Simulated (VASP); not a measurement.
# Sn2Pt (Fm-3m) in VASP: further runs

Runs on Sn2Pt. Level: r2SCAN. Tasks: single point.

Everything below comes from runs of VASP 6.6.1. Logs are shortened: lines on timing, memory, paths and dates and some standing lists are left out, and cuts for length are marked.

## 1. The structure

It takes space group Fm-3m (No. 225, cubic). Conventional cell: a = 6.348 Å, b = 6.348 Å, c = 6.348 Å, α = 90.00°, β = 90.00°, γ = 90.00°. Around Sn (site symmetry -43m) lie 4 Pt at 2.75 Å. Pt (site symmetry m-3m) is surrounded by 8 Sn at 2.75 Å.

## 2. Single point, r2SCAN

The input, POSCAR:

```
Sn2Pt
1.0
    0.0000000000      3.1738194800      3.1738194800
    3.1738194800      0.0000000000      3.1738194800
    3.1738194800      3.1738194800      0.0000000000
Sn Pt
2 1
Direct
    0.2500000000      0.2500000000      0.2500000000
    0.7500000000      0.7500000000      0.7500000000
    0.0000000000      0.0000000000      0.0000000000
```

The input, INCAR.step1:

```
SYSTEM = Sn2Pt
PREC = Accurate ; ENCUT = 520
ISMEAR = -1 ; SIGMA = 0.1
LREAL = .False. ; LASPH = .True.
NELM = 100 ; NBANDS = 26
GGA = PE ; ALGO = Normal
EDIFF = 1E-4 ; LWAVE = .True.
LCHARG = .False.
```

The input, INCAR.step2:

```
SYSTEM = Sn2Pt
PREC = Accurate ; ENCUT = 520
EDIFF = 1E-7 ; ISMEAR = -1
SIGMA = 0.1 ; LREAL = .False.
LASPH = .True. ; NELM = 100
ALGO = Normal ; ISIF = 2
LWAVE = .False. ; LCHARG = .False.
METAGGA = R2SCAN ; LMIXTAU = .True.
NBANDS = 26 ; ISTART = 1
```

The input, KPOINTS:

```
regular mesh
0
Gamma
  9 9 9
  0 0 0
```

Potentials or basis: VASP PAW PBE potentials, release 64 (Sn_d, Pt).

Run with:

```sh
$ cat potpaw_PBE.64/Sn_d/POTCAR potpaw_PBE.64/Pt/POTCAR > POTCAR
$ cp INCAR.step1 INCAR
$ mpirun -np 1 vasp_std > vasp.out
$ cp INCAR.step2 INCAR
$ mpirun -np 1 vasp_std > vasp.out
```

OUTCAR:

```text
SYSTEM = Sn2Pt
   PREC = Accurate
   ENCUT = 520
   EDIFF = 1E-7
   ISMEAR = -1
   LREAL = .False.
   LASPH = .True.
   NELM = 100
   ISIF = 2
   METAGGA = R2SCAN
   ISTART = 1

 ion  position               nearest neighbor table
   1  0.250  0.250  0.250-   3 2.75   3 2.75   3 2.75   3 2.75   2 3.17   2 3.17   2 3.17   2 3.17
                             2 3.17   2 3.17
   2  0.750  0.750  0.750-   3 2.75   3 2.75   3 2.75   3 2.75   1 3.17   1 3.17   1 3.17   1 3.17
                             1 3.17   1 3.17
   3  0.000  0.000  0.000-   2 2.75   2 2.75   2 2.75   1 2.75   2 2.75   1 2.75   1 2.75   1 2.75

  LATTYP: Found a face centered cubic cell.
 ALAT       =     6.3476389600

  Lattice vectors:

 A1 = (   0.0000000000,   3.1738194800,   3.1738194800)
 A2 = (   3.1738194800,   0.0000000000,   3.1738194800)
 A3 = (   3.1738194800,   3.1738194800,   0.0000000000)

Analysis of symmetry for initial positions (statically):
=====================================================================
 Subroutine PRICEL returns:
 Original cell was already a primitive cell.

 Routine SETGRP: Setting up the symmetry group for a
 face centered cubic supercell.

 Subroutine GETGRP returns: Found 48 space group operations
 (whereof 48 operations were pure point group operations)
 out of a pool of 48 trial point group operations.

The static configuration has the point symmetry O_h .

Analysis of symmetry for dynamics (positions and initial velocities):
=====================================================================
 Subroutine PRICEL returns:
 Original cell was already a primitive cell.

 Routine SETGRP: Setting up the symmetry group for a
 face centered cubic supercell.

 Subroutine GETGRP returns: Found 48 space group operations
 (whereof 48 operations were pure point group operations)
 out of a pool of 48 trial point group operations.

The dynamic configuration has the point symmetry O_h .

 Subroutine INISYM returns: Found 48 space group operations
 (whereof 48 operations are pure point group operations),
 and found     1 'primitive' translations

----------------------------------------------------------------------------------------

                                     Primitive cell

  volume of cell :      63.9406

  direct lattice vectors                    reciprocal lattice vectors
     0.000000000  3.173819480  3.173819480    -0.157538891  0.157538891  0.157538891
     3.173819480  0.000000000  3.173819480     0.157538891 -0.157538891  0.157538891
     3.173819480  3.173819480  0.000000000     0.157538891  0.157538891 -0.157538891

  length of vectors
     4.488458553  4.488458553  4.488458553     0.272865363  0.272865363  0.272865363

  position of ions in fractional coordinates (direct lattice)
     0.250000000  0.250000000  0.250000000
     0.750000000  0.750000000  0.750000000
     0.000000000  0.000000000  0.000000000

  ion indices of the primitive-cell ions
   primitive index   ion index
                 1           1
                 2           2
                 3           3

----------------------------------------------------------------------------------------

 KPOINTS: regular mesh

Automatic generation of k-mesh.
 Grid dimensions read from file:
 generate k-points for:    9    9    9

 Generating k-lattice:

  Cartesian coordinates                     Fractional coordinates (reciprocal lattice)
    -0.017504321  0.017504321  0.017504321     0.111111111  0.000000000  0.000000000
     0.017504321 -0.017504321  0.017504321     0.000000000  0.111111111  0.000000000
     0.017504321  0.017504321 -0.017504321     0.000000000  0.000000000  0.111111111

  Length of vectors
     0.030318374  0.030318374  0.030318374

  Shift w.r.t. Gamma in fractional coordinates (k-lattice)
     0.000000000  0.000000000  0.000000000

 Subroutine IBZKPT returns following result:
 ===========================================

 Found     35 irreducible k-points:

 Following reciprocal coordinates:
            Coordinates               Weight
  0.000000  0.000000  0.000000      1.000000
  0.111111  0.000000  0.000000      8.000000
  0.222222  0.000000  0.000000      8.000000
  0.333333  0.000000  0.000000      8.000000
  0.444444  0.000000  0.000000      8.000000
  0.111111  0.111111  0.000000      6.000000
[... 16 lines left out ...]
 -0.333333  0.333333  0.000000     12.000000
  0.444444  0.444444  0.000000      6.000000
 [... further k-points ...]
   k-points           NKPTS =     35   k-points in BZ     NKDIM =     35   number of bands    NBANDS=     26
   number of dos      NEDOS =    301   number of ions     NIONS =      3
   total plane-waves  NPLWV =  46656
   dimension x,y,z NGX =    36 NGY =   36 NGZ =   36
   dimension x,y,z NGXF=    72 NGYF=   72 NGZF=   72
   ions per type =               2   1
   NGX,Y,Z   is equivalent  to a cutoff of  13.33, 13.33, 13.33 a.u.
   NGXF,Y,Z  is equivalent  to a cutoff of  26.67, 26.67, 26.67 a.u.
 SYSTEM =  Sn2Pt
[... 29 lines left out ...]
     AMIX_MAG =   1.60;   BMIX_MAG =  1.00
  volume/ion in A,a.u.               =      21.31       143.83
  Fermi-wavevector in a.u.,A,eV,Ry     =   1.376397  2.601014 25.775822  1.894470
  Thomas-Fermi vector in A             =   2.501646
   LORBIT       =      0    0 simple, 1 ext, 2 COOP (PROOUT), +10 PAW based schemes
   METAGGA = R2SCAN    functional components
   LHFCALC =     F    Hartree Fock is set to
   AEXX    =    0.0000 exact exchange contribution
   IVDW    =     0    specifies the selected vdW correction
   LEPSILON=     F    determine dielectric tensor
   LRPA    =     F    only Hartree local field effects (RPA)
 non-spin polarized calculation
  energy-cutoff  :      520.00
  volume of cell :       63.94
 maximum number of plane-waves:      1759
 NGX is ok and might be reduce to    36
   NGX = 17   NGY = 17   NGZ = 17

 number of electron      38.0000002 magnetization

 Free energy of the ion-electron system (eV)
  ---------------------------------------------------
  ext. energy  EPLUGINS =         0.00000000
  ---------------------------------------------------
  free energy    TOTEN  =      -102.23543619 eV

  energy without entropy =     -102.20909780  energy(sigma->0) =     -102.22226700

 E-fermi :  10.1761     XC(G=0): -12.2969

 val. band max:       10.0901146433   @ k =   0.2222   0.1111   0.0000
 cond. band min:      10.3257813199   @ k =   0.4444   0.3333   0.1111
 fundamental gap:      0.2356666767
 Fermi energy:        10.1761335667

 k-point     1 :       0.0000    0.0000    0.0000
  band No.  band energies     occupation
      1     -12.6718      2.00000
      2     -12.6718      2.00000
      3     -12.5518      2.00000
      4     -12.5518      2.00000
      5     -12.5518      2.00000
      6     -12.3767      2.00000
[... 18 lines left out ...]
     25      14.3743      0.00000
     26      14.3743      0.00000

 k-point     2 :       0.1111    0.0000    0.0000
  band No.  band energies     occupation
      1     -12.6588      2.00000
      2     -12.6588      2.00000
      3     -12.5500      2.00000
      4     -12.5462      2.00000
      5     -12.5462      2.00000
      6     -12.3816      2.00000
[... 18 lines left out ...]
     25      14.7379      0.00000
     26      14.7379      0.00000

 k-point     3 :       0.2222    0.0000    0.0000
  band No.  band energies     occupation
      1     -12.6215      2.00000
      2     -12.6215      2.00000
      3     -12.5418      2.00000
      4     -12.5304      2.00000
      5     -12.5304      2.00000
      6     -12.3958      2.00000
[... 18 lines left out ...]
     25      15.8151      0.00000
     26      15.8151      0.00000

 k-point     4 :       0.3333    0.0000    0.0000
  band No.  band energies     occupation
      1     -12.5645      2.00000
      2     -12.5645      2.00000
      3     -12.5229      2.00000
      4     -12.5062      2.00000
      5     -12.5062      2.00000
      6     -12.4181      2.00000
[... 18 lines left out ...]
     25      17.1464      0.00000
     26      17.1464      0.00000
[... 496 lines left out ...]
      1     -12.6040      2.00000
      2     -12.5605      2.00000
      3     -12.5350      2.00000
      4     -12.4701      2.00000
      5     -12.4625      2.00000
      6     -12.4537      2.00000
[... 18 lines left out ...]
     25      18.5707      0.00000
     26      19.6692      0.00000

 k-point    23 :      -0.3333    0.3333    0.0000
  band No.  band energies     occupation
      1     -12.5610      2.00000
      2     -12.5516      2.00000
      3     -12.5294      2.00000
      4     -12.4919      2.00000
      5     -12.4782      2.00000
      6     -12.4396      2.00000
[... 18 lines left out ...]
     25      17.8935      0.00000
     26      18.4289      0.00000

 k-point    24 :       0.4444    0.4444    0.0000
  band No.  band energies     occupation
      1     -12.6488      2.00000
      2     -12.5899      2.00000
      3     -12.5207      2.00000
      4     -12.4642      2.00000
      5     -12.4642      2.00000
      6     -12.4501      2.00000
[... 18 lines left out ...]
     25      19.3169      0.00000
     26      20.3787      0.00000

 [... further k-points ...]
[... 5 lines left out ...]
  --------------------------------------------------------------------------------------
  -------------------------------------------------------------------------------------
  Total        3.1091155      3.1091155      3.1091155      0.0000000      0.0000000      0.0000000
  in kB       77.9059762     77.9059762     77.9059762      0.0000000      0.0000000      0.0000000
  external PRESSURE =      77.9059762 kB  Pullay stress =       0.0000000 kB

 VOLUME and BASIS-vectors are now :
 -----------------------------------------------------------------------------
  energy-cutoff  :      520.00
  volume of cell :       63.94
      direct lattice vectors                 reciprocal lattice vectors
     0.000000000  3.173819480  3.173819480    -0.157538891  0.157538891  0.157538891
     3.173819480  0.000000000  3.173819480     0.157538891 -0.157538891  0.157538891
     3.173819480  3.173819480  0.000000000     0.157538891  0.157538891 -0.157538891

 POSITION                                       TOTAL-FORCE (eV/Angst)
 -----------------------------------------------------------------------------------
      1.58691      1.58691      1.58691         0.000000      0.000000      0.000000
      4.76073      4.76073      4.76073        -0.000000     -0.000000     -0.000000
      0.00000      0.00000      0.00000        -0.000000     -0.000000     -0.000000
 -----------------------------------------------------------------------------------
    total drift:                                0.000000      0.000000      0.000000

  FREE ENERGIE OF THE ION-ELECTRON SYSTEM (eV)
  ---------------------------------------------------
  free  energy   TOTEN  =      -102.2354361919 eV

  energy  without entropy=     -102.2090978017  energy(sigma->0) =     -102.22226700
```

It took 1.7 min on 1 thread of Intel Xeon 6975P-C (Granite Rapids), shared host; peak memory 0.24 GiB.

What came out:

```yaml
Free_energy: -102.2354 eV
Pressure: 7.8 GPa
Band_gap_on_the_k_mesh: none (metal or under the smearing width)
```

Levels at points of the mesh, in eV from the Fermi level:
```tsv
k point	band 17	band 18	band 19	band 20	band 21	band 22
(0.00, 0.00, 0.00)	-2.62	2.55	2.55	2.55	2.79	2.79
```

Caveat: the PAW data sets were made with another functional, which shifts forces and pressure a little. Spin-orbit coupling is left out, which matters for the levels of Pt.

## 3. Single point, r2SCAN

This run uses another cell than the first one, of 21.77 Å³/atom, 1.021 times its volume.

The input, POSCAR:

```
Sn2Pt
1.0
    0.0000000000      3.1961710600      3.1961710600
    3.1961710600      0.0000000000      3.1961710600
    3.1961710600      3.1961710600      0.0000000000
Sn Pt
2 1
Direct
    0.2500000000      0.2500000000      0.2500000000
    0.7500000000      0.7500000000      0.7500000000
    0.0000000000      0.0000000000      0.0000000000
```

The input, INCAR.step1:

```
SYSTEM = Sn2Pt
ALGO = Normal ; EDIFF = 1E-4
ENCUT = 520 ; GGA = PE
ISMEAR = -1 ; LASPH = .True.
LCHARG = .False. ; LREAL = .False.
LWAVE = .True. ; NBANDS = 26
NELM = 60 ; PREC = Accurate
SIGMA = 0.1
```

The input, INCAR.step2:

```
SYSTEM = Sn2Pt
ALGO = Normal ; EDIFF = 1E-6
ENCUT = 520 ; ISIF = 2
ISMEAR = -1 ; ISTART = 1
LASPH = .True. ; LCHARG = .False.
LMIXTAU = .True. ; LREAL = .False.
LWAVE = .False. ; METAGGA = R2SCAN
NBANDS = 26 ; NELM = 60
PREC = Accurate ; SIGMA = 0.1
```

The input, KPOINTS:

```
k-points
0
Gamma
  9 9 9
  0 0 0
```

Potentials or basis: VASP PAW PBE potentials, release 64 (Sn_d, Pt).

Run with:

```sh
$ cat potpaw_PBE.64/Sn_d/POTCAR potpaw_PBE.64/Pt/POTCAR > POTCAR
$ cp INCAR.step1 INCAR
$ mpirun -np 1 vasp_std > vasp.out
$ cp INCAR.step2 INCAR
$ mpirun -np 1 vasp_std > vasp.out
```

It took 1.8 min on 1 thread of Intel Xeon 6975P-C (Granite Rapids), shared host; peak memory 0.24 GiB.

The run converged. Its results:

| Property | Result |
| --- | --- |
| Free energy | -102.2897 eV |
| Pressure | 4.9 GPa |
| Band gap on the k mesh | none (metal or under the smearing width) |

Levels at points of the mesh, in eV from the Fermi level:
```csv
k point,band 17,band 18,band 19,band 20,band 21,band 22
"(0.00, 0.00, 0.00)",-2.69,2.53,2.53,2.53,2.78,2.78
```

Caveat: the PAW data sets were made with another functional, which shifts forces and pressure a little. Spin-orbit coupling is left out, which matters for the levels of Pt.

## 4. Single point, r2SCAN

This run uses another cell than the first one, of 22.22 Å³/atom, 1.043 times its volume.

The input, POSCAR:

```
Sn2Pt
1.0
    0.0000000000      3.2182143100      3.2182143100
    3.2182143100      0.0000000000      3.2182143100
    3.2182143100      3.2182143100      0.0000000000
Sn Pt
2 1
Direct
    0.2500000000      0.2500000000      0.2500000000
    0.7500000000      0.7500000000      0.7500000000
    0.0000000000      0.0000000000      0.0000000000
```

The input, INCAR.step1:

```
PREC = Accurate
ENCUT = 520
ISMEAR = -1
SIGMA = 0.1
LREAL = F
LASPH = T
NELM = 80
NBANDS = 26
GGA = PE
ALGO = Normal
EDIFF = 1E-4
LWAVE = T
LCHARG = F
```

The input, INCAR.step2:

```
PREC = Accurate
ENCUT = 520
EDIFF = 1E-6
ISMEAR = -1
SIGMA = 0.1
LREAL = F
LASPH = T
NELM = 80
ALGO = Normal
ISIF = 2
LWAVE = F
LCHARG = F
METAGGA = R2SCAN
LMIXTAU = T
NBANDS = 26
ISTART = 1
```

The input, KPOINTS:

```
Automatic mesh
0
Gamma
  9 9 9
```

Run with:

```sh
$ cat potpaw_PBE.64/Sn_d/POTCAR potpaw_PBE.64/Pt/POTCAR > POTCAR
$ cp INCAR.step1 INCAR
$ mpirun -np 1 vasp_std > vasp.out
$ cp INCAR.step2 INCAR
$ mpirun -np 1 vasp_std > vasp.out
```

It took 88 s on 1 thread of Intel Xeon 6975P-C (Granite Rapids), shared host; peak memory 0.24 GiB.

It converged, with:

| Property | Result |
| --- | --- |
| Free energy | -102.3208 eV |
| Pressure | 2.3 GPa |
| Band gap on the k mesh | none (metal or under the smearing width) |

Levels at points of the mesh, in eV from the Fermi level:
| k point | band 15 | band 16 | band 17 | band 18 | band 19 | band 20 | band 21 | band 22 | band 23 | band 24 |
| --- | --- | --- | --- | --- | --- | --- | --- | --- | --- | --- |
| (0.00, 0.00, 0.00) | -3.90 | -3.90 | -2.76 | 2.50 | 2.50 | 2.50 | 2.78 | 2.78 | 2.78 | 4.27 |

Caveat: the PAW data sets were made with another functional, which shifts forces and pressure a little.

## 5. Single point, r2SCAN

This run uses another cell than the first one, of 22.67 Å³/atom, 1.064 times its volume.

The input, POSCAR:

```
Sn2Pt
1.0
    0.0000000000      3.2399596619      3.2399596619
    3.2399596619      0.0000000000      3.2399596619
    3.2399596619      3.2399596619      0.0000000000
Sn Pt
2 1
Direct
    0.2500000000      0.2500000000      0.2500000000
    0.7500000000      0.7500000000      0.7500000000
    0.0000000000      0.0000000000      0.0000000000
```

The input, INCAR.step1:

```
  PREC = Accurate
  ENCUT = 520
  ISMEAR = -1
  SIGMA = 0.1
  LREAL = F
  LASPH = T
  NELM = 100
  NBANDS = 26
  GGA = PE
  ALGO = Normal
  EDIFF = 1E-4
  LWAVE = T
  LCHARG = F
```

The input, INCAR.step2:

```
  PREC = Accurate
  ENCUT = 520
  EDIFF = 1E-6
  ISMEAR = -1
  SIGMA = 0.1
  LREAL = F
  LASPH = T
  NELM = 100
  ALGO = Normal
  ISIF = 2
  LWAVE = F
  LCHARG = F
  METAGGA = R2SCAN
  LMIXTAU = T
  NBANDS = 26
  ISTART = 1
```

KPOINTS is that of step 4.

Run with:

```sh
$ cat potpaw_PBE.64/Sn_d/POTCAR potpaw_PBE.64/Pt/POTCAR > POTCAR
$ cp INCAR.step1 INCAR
$ mpirun -np 1 vasp_std > vasp.out
$ cp INCAR.step2 INCAR
$ mpirun -np 1 vasp_std > vasp.out
```

Wall time 87 s (1 thread of Intel Xeon 6975P-C (Granite Rapids), shared host); peak memory 0.24 GiB.

It converged, with:

* Free energy: -102.3316 eV
* Pressure: 0.1 GPa
* Band gap on the k mesh: none (metal or under the smearing width)

Levels at points of the mesh, in eV from the Fermi level:
```
           k point  band 15  band 16  band 17  band 18  band 19  band 20  band 21  band 22  band 23  band 24
(0.00, 0.00, 0.00)    -3.78    -3.78    -2.84     2.47     2.47     2.47     2.77     2.77     2.77     4.30
```

Caveat: the PAW data sets were made with another functional, which shifts forces and pressure a little. Spin-orbit coupling is left out, which matters for the levels of Pt.

## 6. Single point, r2SCAN

This run uses another cell than the first one, of 22.67 Å³/atom, 1.064 times its volume.

The input, POSCAR:

```
Sn2Pt
1.0
    0.0000000000      3.2399596600      3.2399596600
    3.2399596600      0.0000000000      3.2399596600
    3.2399596600      3.2399596600      0.0000000000
Sn Pt
2 1
Direct
    0.2500000000      0.2500000000      0.2500000000
    0.7500000000      0.7500000000      0.7500000000
    0.0000000000      0.0000000000      0.0000000000
```

The input, INCAR.step1:

```
PREC = Accurate
ENCUT = 520
ISMEAR = -1
SIGMA = 0.1
LREAL = F
LASPH = T
NELM = 60
NBANDS = 26
GGA = PE
ALGO = Normal
EDIFF = 1E-4
LWAVE = T
LCHARG = F
```

The input, INCAR.step2:

```
PREC = Accurate
ENCUT = 520
EDIFF = 1E-6
ISMEAR = -1
SIGMA = 0.1
LREAL = F
LASPH = T
NELM = 60
ALGO = Normal
ISIF = 2
LWAVE = F
LCHARG = F
METAGGA = R2SCAN
LMIXTAU = T
NBANDS = 26
ISTART = 1
```

The input, KPOINTS:

```
regular mesh
0
Gamma
  9 9 9
```

Potentials or basis: VASP PAW PBE potentials, release 64 (Sn_d, Pt).

Run with:

```sh
$ cat potpaw_PBE.64/Sn_d/POTCAR potpaw_PBE.64/Pt/POTCAR > POTCAR
$ cp INCAR.step1 INCAR
$ mpirun -np 1 vasp_std > vasp.out
$ cp INCAR.step2 INCAR
$ mpirun -np 1 vasp_std > vasp.out
```

Run time: 92 s. Hardware: 1 thread of Intel Xeon 6975P-C (Granite Rapids), shared host; peak memory 0.24 GiB.

It converged, with:

| Item | Value |
| --- | --- |
| Free energy | -102.3316 eV |
| Pressure | 0.1 GPa |
| Band gap on the k mesh | none (metal or under the smearing width) |

Levels at points of the mesh, in eV from the Fermi level:
```tsv
k point	band 15	band 16	band 17	band 18	band 19	band 20	band 21	band 22	band 23	band 24
(0.00, 0.00, 0.00)	-3.78	-3.78	-2.84	2.47	2.47	2.47	2.77	2.77	2.77	4.30
```

Caveat: the PAW data sets were made with another functional, which shifts forces and pressure a little. The run has no spin-orbit coupling, so splittings on Pt are missing.

## 7. Overview

```csv
cell,gap on the mesh (eV),pressure (GPa)
"Fm-3m, 21.31 Å³/atom",none,7.8
"Fm-3m, 21.77 Å³/atom",none,4.9
"Fm-3m, 22.22 Å³/atom",none,2.3
"Fm-3m, 22.67 Å³/atom",none,0.1
```

Alike in all rows: task single point; level r2SCAN; potentials or basis VASP PAW PBE potentials, release 64 (Sn_d, Pt); no spin polarisation; k mesh 9 × 9 × 9; cutoff (eV) 520; smearing fermi-dirac 0.1 eV.

Every run on the cell as given and a fine mesh finds a metal.

Caveats: the PAW data sets were made with another functional, which shifts forces and pressure a little.

Absolute energies hang on the potentials; compare differences alone.
